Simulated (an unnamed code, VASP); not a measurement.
# Cross-check of Ga2SeS between VASP and the unnamed code

Aim: how closely do two programs agree when they are given the same cell, functional and k mesh? Of the first pair: The structure shown is the start of the unnamed-code relaxation below; VASP solves that cell, so the two are compared at the walk's first step.

Calculated with the unnamed code; plane waves, with VASP 6.6.1 beside it; PBE.

## (1) Starting point

The cell holds 4 atoms: 1 Se, 2 Ga and 1 S. Cell: a = 3.711 Å, b = 3.711 Å, c = 33.206 Å, α = 90.0°, β = 90.0°, γ = 60.0°. As first built, before any earlier steps moved the atoms or strained the cell (in the runner's words): the S of the upper face replaced by Se in a single layer of GaS. Vacuum lies along c. The height across the vacuum is the one that the program set for its solve, not the one typed.

## (2) the unnamed code: relaxation, PBE

The unnamed code runs on its default PAW (the set named soft_2) files.

The two programs are compared at the cell with which this relaxation starts, whose forces are those of its first step.

input.yaml reads:

```yaml
crystal:
  lattice:
    - [3.71080564, 0.0, 0.0]
    - [1.85540283, 3.21365195, 0.0]
    - [0.0, 0.0, 20.56739631]
  atoms:
    - { symbol: Se, position: [0.0, 0.0, 0.61433657] }
    - { symbol: Ga, position: [0.66666667, 0.66666667, 0.56098839] }
    - { symbol: Ga, position: [0.66666667, 0.66666667, 0.43901161] }
    - { symbol: S, position: [0.33333333, 0.33333333, 0.38566343] }
  periodic: [true, true, false]
kpoints:
  mp_grid: { grid: [8, 8, 1] }
scf:
  occupations: { method: fermi_dirac, width: 0.05 }
hamiltonian:
  xc: pbe
  pseudopotentials: { kind: paw }
output:
  forces: true
  stress: true
relax:
  f_tol: 0.02
  max_steps: 50
  cell: {}
```

Started as:

```bash
> dft run input.yaml --threads 4 --pin off --max-ram 8192MiB --backend cpu --events-out ev --progress --plain --runs-dir out
```

Numbers of over 12 decimals in the logs are rounded to 6 here.

The log of the run:

```text
Warning: crystal.periodic: the lattice vector that does not repeat stood 0.000° off the slab's normal, 20.567 Å along it as the deck builds it. The run solves the slab on a vector along the normal, 33.206 Å long, with every atom where it was (on the deck's vector they left 15.86 Å outside them, and the widest stretch free of ions among them is 2.51 Å). A fractional position that the run reports is one of the run's ce [...]
crystal.periodic: the lattice vector that does not repeat stood 0.000° off the slab's normal, 20.567 Å along it as the deck builds it. The run solves the slab on a vector along the normal, 33.206 Å long, with every atom where it was (on the deck's vector they left 15.86 Å outside them, and the widest stretch free of ions among them is 2.51 Å). A fractional position that the run reports is one of the run's cell, which [...]
Engine: dft, x86_64-unknown-linux-gnu
Pseudopotentials: kind: paw
Pseudopotential: Se, paw, valence charge 16, recommended cutoff 420 eV (normal), Se.paw
Pseudopotential: Ga, paw, valence charge 13, recommended cutoff 420 eV (normal), Ga.paw
Pseudopotential: S, paw, valence charge 6, recommended cutoff 420 eV (normal), S.paw
Functional definition: PBE
  parameter kappa = 0.804
  parameter beta = 0.066725
  exchange = pbe_x(kappa = kappa, mu = beta*pi^2/3)
  correlation = pbe_c(beta = beta)
Crystal: 4 atoms, lattice volume = 395.994 Å³
Basis set: ecut = 420 eV, 7803 PW (Γ), exchange–correlation on 50×50×450 points (8 copies of the dense FFT grid, shifted against one another)
Bands: 29, of which v1, the nominal top of the filled ones, is band 24 counted from 1 (23 counted from 0)
Symmetry: 6 space group operations
Space group: P3m1 (ITA 156), of the structure as read, at distance tolerance 7.3e-5 Å
k-points: 10 of 64 (time reversal used)
Non-local potential: Se, projectors of the file, l = 0: 2, l = 1: 2, l = 2: 3, l = 3: 1
Non-local potential: Ga, projectors of the file, l = 0: 2, l = 1: 2, l = 2: 3, l = 3: 1
Non-local potential: S, projectors of the file, l = 0: 2, l = 1: 2, l = 2: 2
PAW form: soft (Blöchl's): semilocal exchange-correlation on the pseudo side does not see the compensation charge
PAW one-centre angular grid: Se, 590 points (default); XC on 64 Gauss nodes
PAW one-centre angular grid: Ga, 590 points (default); XC on 64 Gauss nodes
PAW one-centre angular grid: S, 110 points (default); XC on 64 Gauss nodes
Initial density: superposition of atomic densities (neutral atoms: chi_scale 0, normalization atom), corrected by the library's trained network
Initial wavefunctions: pseudopotential atomic-orbital guess
Functional: x = pbe(κ = 0.804, μ = 0.219515), c = pbe(β = 0.066725)
[...]
SCF iter   3: F=—  HF=-13939.622975 eV  |F-HF|=—  |Δ(HF+E_count)|=   3.52e-2  Δρ=1.46e-3  dr2=1.42e-2  ethr=2.45e-4  ⟨swp⟩=4.8  Hψ=496  notcnv=0  defer=7
SCF iter   4: F=—  HF=-13939.620335 eV  |F-HF|=—  |Δ(HF+E_count)|=   2.64e-3  Δρ=2.01e-4  dr2=1.47e-4  ethr=2.96e-5  ⟨swp⟩=3.3  Hψ=509  notcnv=0  defer=7
SCF iter   5: F=—  HF=-13939.620349 eV  |F-HF|=—  |Δ(HF+E_count)|=   1.48e-5  Δρ=7.18e-5  dr2=3.64e-5  ethr=3.06e-7  ⟨swp⟩=3.1  Hψ=646  notcnv=0  defer=7
SCF iter   6: F=—  HF=-13939.620346 eV  |F-HF|=—  |Δ(HF+E_count)|=   3.34e-6  Δρ=3.33e-5  dr2=3.80e-6  ethr=7.57e-8  ⟨swp⟩=2.8  Hψ=447  notcnv=0  defer=7
SCF iter   7: F=-13939.620347 eV  HF=-13939.620347 eV  |F-HF|=2.91e-8  |Δ(HF+E_count)|=   1.46e-6  Δρ=7.58e-6  dr2=3.55e-7  ethr=8.33e-10  ⟨swp⟩=5.1  Hψ=1600  notcnv=0
SCF 2 converged in 7 iterations: F = -13939.620347 eV  dr2 = 3.55e-7
relax step   2: F+E_penalty+E_count = -13939.62034741 eV  Δ(F+E_penalty+E_count) = -7.816e-2 eV  max|allowed force component| = 8.528e-2 eV/Å  Δτ_max = 0.0689 Å  P = +0.264 N/m  Ω = 398.221 Å³  energy of the carried Pulay correction = -9.746e-5 eV  fix = [c, alpha, beta]  reactions: c +0.000 N/m  (7 SCF iters, dr2 threshold 4.00e-7 eV, accepted)
[...]
relax step   3: F+E_penalty+E_count = -13939.62151038 eV  Δ(F+E_penalty+E_count) = -1.163e-3 eV  max|allowed force component| = 2.873e-2 eV/Å  Δτ_max = 0.0145 Å  P = +0.136 N/m  Ω = 400.370 Å³  energy of the carried Pulay correction = -1.910e-4 eV  fix = [c, alpha, beta]  reactions: c +0.000 N/m  (6 SCF iters, dr2 threshold 4.00e-7 eV, accepted)
[...]
relax step   4: F+E_penalty+E_count = -13939.62160859 eV  Δ(F+E_penalty+E_count) = -9.821e-5 eV  max|allowed force component| = 6.073e-3 eV/Å  Δτ_max = 0.0020 Å  P = +0.025 N/m  Ω = 400.945 Å³  energy of the carried Pulay correction = -2.159e-4 eV  fix = [c, alpha, beta]  reactions: c +0.000 N/m  (5 SCF iters, dr2 threshold 5.16e-8 eV, accepted)
[...]
relax step   5: F+E_penalty+E_count = -13939.62181688 eV  Δ(F+E_penalty+E_count) = -2.083e-4 eV  max|allowed force component| = 6.038e-3 eV/Å  Δτ_max = 0.0000 Å  P = +0.024 N/m  Ω = 400.945 Å³  fix = [c, alpha, beta]  reactions: c +0.000 N/m  stress off target by 2.44e-2 N/m on what of the cell is left free  SCF on the basis re-selected at this cell (its energy is not comparable with the rows above)  (8 SCF iters)
basis re-selected at this cell: Δ(F+E_penalty+E_count) = -2.083e-4 eV, ΔP = -0.000 N/m vs the last step (what re-selecting the basis moved, of the pressure what is left beyond the Pulay correction that the steps carried, after the strain that the cell walked since its last selection, with what the two solves' SCF thresholds leave and, on support functions, any second-order correction that the steps lacked; it is no m [...]
SCF converged after 8 iterations
Free energy (F): -13939.621817 eV
Harris-Foulkes:  -13939.621817 eV  (|F-HF|=7.31e-9)
Internal energy: -13939.621817 eV  (E = F + TS)
E sigma→0 (E₀):  -13939.621817 eV
Fermi energy:    -4.980230 eV
--- Per-component energies (eV) ---
  E_band       = -1128.421121
  E_kinetic    = 454.354720
  E_local      = -113804.443184  (includes V_loc(G=0)·N_el)
  E_nonlocal   = 282.619279
  E_hartree    = 56424.006960
  E_xc         = -338.168881
  E_vxc        = -299.707206  (∫ρ·V_xc dr)
  E_paw        = -6489.715297  (= ΣΔE_a)
  E_vpaw       = -609.258223  (= ΣTr[D̂ρ^β])
  E_aug_tail   = -0.000789  (compensation charges beyond the density's cutoff)
  E_ewald      = 49531.725375
  E_smearing   = -0.000000  (= −TS)
  E_closure    = -0.000000  (closes the sum)
  Σ components = -13939.621817   (vs F -13939.621817, Δ=0.00e0)
--- Forces (eV/Å), atoms counted from 1 ---
  atom   1  Se    -0.00000000     0.00000000     0.00603765
  atom   2  Ga     0.00000000     0.00000000    -0.00488355
  atom   3  Ga    -0.00000000     0.00000000    -0.00245462
  atom   4  S      0.00000000    -0.00000000     0.00129987
  max |Σ_I F_I| component: 6.60e-7 eV/Å
--- 2D stress c σ (N/m, compression-positive) ---
        0.024371       0.000000       0.000000
        0.000000       0.024371       0.000000
        0.000000       0.000000       0.000000
  P = ½ c Tr σ = 0.0244 N/m
--- Relaxed structure (4 steps of the walk, 4 accepted, 1 SCFs on fresh bases) ---
  F+E_penalty+E_count = -13939.62181688 eV   max|allowed force component| = 6.038e-3 eV/Å   (the final SCF, on the basis selected at the relaxed cell)
  cell:  # Å, volume = 400.9447 Å³
    - [3.733927, -5.809477077813383e-9, 0]
    - [1.866964, 3.233676, 0]
    - [0, 0, 33.206422]
  atoms:
    - { symbol: Se, position: [6.013708043159761e-17, 3.238150491936625e-17, 0.381786] }
    - { symbol: Ga, position: [0.666667, 0.666667, 0.345480] }
    - { symbol: Ga, position: [0.666667, 0.666667, 0.271305] }
    - { symbol: S, position: [0.333333, 0.333333, 0.240189] }
```

The job ended after 11 s (4 threads of Intel Xeon Platinum 8559C (Emerald Rapids), shared host; peak memory 0.75 GiB).

## (3) VASP: single point, PBE, start cell, pair 1

The same cell, functional, mesh and smearing now go to VASP, with its own data sets.

Lines of VASP's logs that name or quote its potential files are left out.

INCAR reads:

```
SYSTEM = Ga2SeS
PREC = Accurate
ENCUT = 400
EDIFF = 1E-06
NELM = 120
ISMEAR = -1
SIGMA = 0.05
LREAL = .FALSE.
ALGO = Normal
GGA = PE
NBANDS = 25
LORBIT = 11
LWAVE = .FALSE.
LCHARG = .FALSE.
ISIF = 2
LDIPOL = .TRUE.
IDIPOL = 3
DIPOL = 0.5 0.5 0.31
LVHAR = .TRUE.
LASPH = .TRUE.
GGA_COMPAT = .FALSE.
EFERMI = MIDGAP
NELMDL = -8
KPAR = 2
```

POSCAR reads:

```
Ga2SeS
1.0
    3.7108060000      0.0000000000      0.0000000000
    1.8554030000      3.2136520000      0.0000000000
    0.0000000000      0.0000000000     33.2064220000
Se Ga S
1 2 1
Direct
    0.0000000000      0.0000000000      0.3805078427
    0.6666666148      0.6666667704      0.3474650476
    0.6666666148      0.6666667704      0.2719150531
    0.3333333852      0.3333332296      0.2388722579
```

KPOINTS reads:

```
Automatic mesh
0
Gamma
8 8 1
0 0 0
```

Potentials, in the order of the species: Se, Ga_d and S (PBE family, release 64).

Started as:

```bash
> mpirun -np 2 vasp_std
```

The log of the run:

```text
[banner, memory and clock lines left out]
running    2 mpi-ranks, on    1 nodes
 distrk:  each k-point on    1 cores,    2 groups
 distr:  one band on    1 cores,    1 groups

 POSCAR found type information on POSCAR SeGaS
 POSCAR found :  3 types and       4 ions
 LDA part: xc-table for (Slater+PW92), standard interpolation
 POSCAR, INCAR and KPOINTS ok, starting setup
 FFT: planning ... GRIDC
 FFT: planning ... GRID_SOFT
 FFT: planning ... GRID
 WAVECAR not read
 entering main loop
       N       E                     dE             d eps       ncg     rms          rms(c)
DAV:   1     0.229583860620E+03    0.22958E+03   -0.14498E+04   588   0.106E+03
DAV:   2     0.122719394023E+02   -0.21731E+03   -0.21305E+03   660   0.248E+02
DAV:   3    -0.151763688134E+02   -0.27448E+02   -0.27285E+02   677   0.934E+01
DAV:   4    -0.161695537049E+02   -0.99318E+00   -0.99161E+00   734   0.205E+01
DAV:   5    -0.161850031700E+02   -0.15449E-01   -0.15445E-01   744   0.236E+00
DAV:   6    -0.161853435653E+02   -0.34040E-03   -0.34037E-03   736   0.345E-01
DAV:   7    -0.161853533865E+02   -0.98212E-05   -0.98210E-05   752   0.597E-02
DAV:   8    -0.161853536316E+02   -0.24509E-06   -0.24440E-06   608   0.949E-03    0.688E+00
DAV:   9    -0.157980656083E+02    0.38729E+00   -0.95757E-01   768   0.161E+01    0.464E+00
DAV:  10    -0.157745267658E+02    0.23539E-01   -0.56113E-01   646   0.604E+00    0.929E-01
DAV:  11    -0.157711060569E+02    0.34207E-02   -0.73431E-02   680   0.487E+00    0.573E-01
DAV:  12    -0.157718305976E+02   -0.72454E-03   -0.13187E-02   656   0.100E+00    0.182E-01
DAV:  13    -0.157715476042E+02    0.28299E-03   -0.25261E-03   599   0.813E-01    0.846E-02
DAV:  14    -0.157715637887E+02   -0.16185E-04   -0.60604E-04   638   0.415E-01    0.352E-02
[...]
DAV:  19    -0.157719297685E+02   -0.13799E-03   -0.11575E-05   476   0.211E-02    0.491E-03
DAV:  20    -0.157719709909E+02   -0.41222E-04   -0.28236E-06   502   0.637E-03    0.392E-03
DAV:  21    -0.157719977486E+02   -0.26758E-04   -0.81310E-07   438   0.837E-03    0.688E-04
DAV:  22    -0.157720058776E+02   -0.81291E-05   -0.14607E-07   480   0.280E-03    0.687E-04
DAV:  23    -0.157720162083E+02   -0.10331E-04   -0.23920E-07   412   0.586E-03    0.434E-04
DAV:  24    -0.157720172755E+02   -0.10672E-05   -0.28748E-08   480   0.165E-03    0.325E-04
DAV:  25    -0.157720186820E+02   -0.14065E-05   -0.42650E-08   424   0.230E-03    0.177E-04
DAV:  26    -0.157720191503E+02   -0.46830E-06   -0.91369E-09   430   0.946E-04
   1 F= -.15772019E+02 E0= -.15772019E+02  d E =-.936477E-09
```

(Continued in part 2 of 2.)

[Lines on the potential files, build, host, timing and source positions are cut from VASP's logs without a mark.]

[Logs are printed without paths, hosts, clocks, repeated set-up lines and the standing remarks that a program may print on its own settings, such as how far it seeks lower states.]

[Hosts, paths, dates, database ids (printed as entryN), source tags and the programs' standing remarks are cut or masked in the printed files.]

[VASP runs that did not converge can be left out without a line of their own.]
